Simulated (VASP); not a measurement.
# EuZn (P1) in VASP: notebook

EuZn is run at these levels: PBEsol+D4; tasks: single point.

All numbers are computed with VASP 6.6.1; they aren't measurements. Logs are shortened: lines on timing, memory, paths and dates and some standing lists are left out, and cuts for length are marked.

## 1. The cell of the first run

The typed cell holds 2 atoms: a = 3.807 Å, b = 3.822 Å, c = 3.796 Å, α = 90.36°, β = 90.68°, γ = 88.62°.

## 2. Single point, PBEsol+D4, collinear spin, ferromagnetic start

INCAR reads:

```
SYSTEM = EuZn
  PREC = Accurate
  ENCUT = 520
  EDIFF = 1E-6
  ISMEAR = 1
  SIGMA = 0.05
  LREAL = .False.
  LASPH = .True.
  NELM = 150
  ALGO = Normal
  ISIF = 2
  LWAVE = .False.
  LCHARG = .False.
  ISPIN = 2
  MAGMOM = 7 0
  LORBIT = 11
  LMAXMIX = 6
  GGA = PS
  IVDW = 13
  NBANDS = 26
```

KPOINTS reads:

```
Automatic mesh
0
Gamma
  5 5 5
  0 0 0
```

POSCAR reads:

```
EuZn
1.0
    3.8062700000      0.0458400000     -0.0223500000
    0.0458400000      3.8214100000     -0.0118000000
   -0.0223500000     -0.0118000000      3.7954600000
Eu Zn
1 1
Direct
    0.9984500000      0.0103600000      0.9966400000
    0.5101054266      0.5069370531      0.4876207515
```

Potentials or basis: VASP PAW PBE potentials, release 64 (Eu, Zn).

On the command line:

```bash
cat potpaw_PBE.64/Eu/POTCAR potpaw_PBE.64/Zn/POTCAR > POTCAR
mpirun -np 1 vasp_std > vasp.out
```

OUTCAR:

```text
SYSTEM = EuZn
   PREC = Accurate
   ENCUT = 520
   EDIFF = 1E-6
   ISMEAR = 1
   LREAL = .False.
   LASPH = .True.
   NELM = 150
   ISIF = 2
   ISPIN = 2
   LORBIT = 11
   GGA = PS
   IVDW = 13

 ion  position               nearest neighbor table
   1  0.998  0.010  0.997-   2 3.22   2 3.25   2 3.28
   2  0.510  0.507  0.488-   1 3.22   1 3.25   1 3.28

  LATTYP: Found a triclinic cell.
 ALAT       =     3.8066116352
 B/A-ratio  =     1.3998743269
 C/A-ratio  =     0.9970925619
 COS(alpha) =     0.0039324391
 COS(beta)  =     0.0117966266
 COS(gamma) =     0.6970994723

  Lattice vectors:

 A1 = (   3.8062700000,   0.0458400000,  -0.0223500000)
 A2 = (   3.7604300000,  -3.7755700000,  -0.0105500000)
 A3 = (   0.0223500000,   0.0118000000,  -3.7954600000)

Analysis of symmetry for initial positions (statically):
=====================================================================
 Subroutine PRICEL returns:
 Original cell was already a primitive cell.

 Routine SETGRP: Setting up the symmetry group for a
 triclinic supercell.

 Subroutine GETGRP returns: Found  1 space group operations
 (whereof  1 operations were pure point group operations)
 out of a pool of  2 trial point group operations.

The static configuration has the point symmetry C_1 .

Analysis of symmetry for dynamics (positions and initial velocities):
=====================================================================
 Subroutine PRICEL returns:
 Original cell was already a primitive cell.

 Routine SETGRP: Setting up the symmetry group for a
 triclinic supercell.

 Subroutine GETGRP returns: Found  1 space group operations
 (whereof  1 operations were pure point group operations)
 out of a pool of  2 trial point group operations.

The dynamic configuration has the point symmetry C_1 .

Analysis of structural, dynamic, and magnetic symmetry:
=====================================================================
 Subroutine PRICEL returns:
 Original cell was already a primitive cell.

 Routine SETGRP: Setting up the symmetry group for a
 triclinic supercell.

[... 119 lines left out ...]
   ISMEAR =     1;   SIGMA  =   0.05  broadening in eV -4-tet -1-fermi 0-gaus
   EFERMI_NEDOS =   21; number of points for ismear=-14 and -15
   IALGO  =     38    algorithm
   IMIX   =      4    mixing-type and parameters
     AMIX     =   0.40;   BMIX     =  1.00
     AMIX_MAG =   1.60;   BMIX_MAG =  1.00
  volume/ion in A,a.u.               =      27.60       186.24
  Fermi-wavevector in a.u.,A,eV,Ry     =   1.321008  2.496344 23.743021  1.745063
  Thomas-Fermi vector in A             =   2.450793
   LORBIT       =     11    0 simple, 1 ext, 2 COOP (PROOUT), +10 PAW based schemes
   GGA     = PS    functional components
   LHFCALC =     F    Hartree Fock is set to
   AEXX    =    0.0000 exact exchange contribution
   IVDW    =    13    specifies the selected vdW correction
   LEPSILON=     F    determine dielectric tensor
   LRPA    =     F    only Hartree local field effects (RPA)
 spin polarized calculation
 Methfessel and Paxton  Order N= 1 SIGMA  =   0.05
  energy-cutoff  :      520.00
  volume of cell :       55.20
 maximum number of plane-waves:      1499
   NGX = 15   NGY = 15   NGZ = 15

 number of electron      29.0000000 magnetization       6.9898483

 Free energy of the ion-electron system (eV)
  ---------------------------------------------------
  ext. energy  EPLUGINS =         0.00000000
  ---------------------------------------------------
  free energy    TOTEN  =       -13.74921403 eV

  energy without entropy =      -13.74832405  energy(sigma->0) =      -13.74891737

 E-fermi :   2.0479     XC(G=0):  -9.9324

 val. band max:        2.0420239708   @ k =  -0.2000   0.4000   0.4000
 cond. band min:       2.0481527286   @ k =  -0.2000  -0.4000   0.4000
 fundamental gap:      0.0061287579
 Fermi energy:         2.0479000416

 spin component 1

 k-point     1 :       0.0000    0.0000    0.0000
  band No.  band energies     occupation
      1     -39.3587      1.00000
      2     -17.9899      1.00000
      3     -17.9773      1.00000
      4     -17.9650      1.00000
      5      -4.9177      1.00000
      6      -4.9157      1.00000
[... 685 lines left out ...]
     25      10.2702      0.00000
     26      10.5395      0.00000

 [... further k-points ...]

 spin component 2

 k-point     1 :       0.0000    0.0000    0.0000
  band No.  band energies     occupation
      1     -36.3154      1.00000
      2     -15.7426      1.00000
      3     -15.7264      1.00000
      4     -15.7109      1.00000
      5      -4.9065      1.00000
      6      -4.9060      1.00000
[... 685 lines left out ...]
     25      11.0033      0.00000
     26      11.1608      0.00000

 [... further k-points ...]

------------------------ aborting loop because EDIFF is reached ----------------------------------------

  DFT-D4 for vdW energy calculation

  Edisp (eV):   -0.26643

  FORCE on cell =-STRESS in cart. coord.  units (eV):
  Direction    XX          YY          ZZ          XY          YZ          ZX
  --------------------------------------------------------------------------------------
  -------------------------------------------------------------------------------------
  Total      -1.66945    -1.71304    -1.59950    -0.15737     0.03638     0.05475
  in kB     -48.45953   -49.72471   -46.42904    -4.56792     1.05606     1.58922
  external pressure =      -48.20 kB  Pullay stress =        0.00 kB

 VOLUME and BASIS-vectors are now :
 -----------------------------------------------------------------------------
  energy-cutoff  :      520.00
  volume of cell :       55.20
      direct lattice vectors                 reciprocal lattice vectors
     3.806270000  0.045840000 -0.022350000     0.262771332 -0.003147345  0.001537574
     0.045840000  3.821410000 -0.011800000    -0.003147345  0.261723724  0.000795160
    -0.022350000 -0.011800000  3.795460000     0.001537574  0.000795160  0.263484202

 POSITION                                       TOTAL-FORCE (eV/Angst)
 -----------------------------------------------------------------------------------
      3.77857      0.07360      3.76027         0.076151     -0.032706     -0.054425
      1.95394      1.95484      1.83336        -0.076151      0.032706      0.054425
 -----------------------------------------------------------------------------------
    total drift:                                0.000634      0.000461     -0.000770

  FREE ENERGIE OF THE ION-ELECTRON SYSTEM (eV)
  ---------------------------------------------------
  free  energy   TOTEN  =       -14.0156394539 eV

  energy  without entropy=      -14.0147494704  energy(sigma->0) =      -14.01534279

 total charge

# of ion       s       p       d       f       tot
--------------------------------------------------
    1        2.061   5.697   0.321   6.605  14.683
    2        0.690   0.310   9.694   0.000  10.694
--------------------------------------------------
tot          2.751   6.007  10.015   6.605  25.378

 magnetization (x)

# of ion       s       p       d       f       tot
--------------------------------------------------
    1       -0.003  -0.094   0.079   6.590   6.572
    2       -0.014   0.013   0.004   0.000   0.003
--------------------------------------------------
tot         -0.017  -0.081   0.082   6.590   6.574
```

OSZICAR:

```text
N       E                     dE             d eps       ncg     rms          rms(c)
DAV:   1     0.172656377568E+03    0.17266E+03   -0.11416E+04  8658   0.471E+03
DAV:   2     0.174658258327E+02   -0.15519E+03   -0.13294E+03  8214   0.336E+02
DAV:   3    -0.875798564945E+01   -0.26224E+02   -0.25675E+02  9130   0.126E+02
DAV:   4    -0.115110565692E+02   -0.27531E+01   -0.27338E+01 12490   0.294E+01
DAV:   5    -0.116586198001E+02   -0.14756E+00   -0.14735E+00 11532   0.855E+00    0.315E+01
DAV:   6    -0.146307420904E+02   -0.29721E+01   -0.39770E+00  9096   0.269E+01    0.230E+01
DAV:   7    -0.137543119735E+02    0.87643E+00   -0.78695E-01 11066   0.879E+00    0.705E+00
DAV:   8    -0.138037699953E+02   -0.49458E-01   -0.13708E-01 10782   0.725E+00    0.574E+00
DAV:   9    -0.137502050119E+02    0.53565E-01   -0.91004E-02  8212   0.676E+00    0.239E+00
DAV:  10    -0.137537091238E+02   -0.35041E-02   -0.23145E-02 10680   0.307E+00    0.208E+00
DAV:  11    -0.137510882180E+02    0.26209E-02   -0.40552E-03 11416   0.962E-01    0.117E+00
DAV:  12    -0.137494376395E+02    0.16506E-02   -0.16246E-03 12488   0.783E-01    0.495E-01
DAV:  13    -0.137491689764E+02    0.26866E-03   -0.44181E-04 12086   0.373E-01    0.181E-01
DAV:  14    -0.137492040315E+02   -0.35055E-04   -0.10872E-04 12160   0.133E-01    0.807E-02
DAV:  15    -0.137492133530E+02   -0.93215E-05   -0.18829E-05 11548   0.682E-02    0.476E-02
DAV:  16    -0.137492140309E+02   -0.67790E-06   -0.94924E-06 10326   0.646E-02
   1 F= -.14015639E+02 E0= -.14015343E+02  d E =-.889983E-03  mag=     6.9886
```

Wall time 3.9 min (1 thread of Intel Xeon 6975P-C (Granite Rapids), shared host); peak memory 0.29 GiB.

Results:

| Item | Value |
| --- | --- |
| Free energy | -14.0156 eV |
| Pressure | -4.8 GPa |
| Largest force | 0.099 eV/Å |
| Band gap on the k mesh | zero (filled and empty bands overlap) |
| Net moment | 6.99 μB per cell |
| Site moments | Eu +6.57; Zn +0.00 μB |
| Valence electrons inside the program's atomic spheres | Eu 14.68; Zn 10.69 |
| Dispersion energy per atom | -0.133 eV |

Forces on the atoms (eV/Å):
```
Eu   0.076 -0.033 -0.054
Zn  -0.076  0.033  0.054
```

Caveat: the cell stands under tension; the PAW data sets were made with another functional, which shifts forces and pressure a little; spin-orbit coupling is left out, which moves the levels of the heavy elements; semilocal functionals describe open f shells poorly, which spoils levels, moments and volumes.

(Continued in part 2 of 2.)
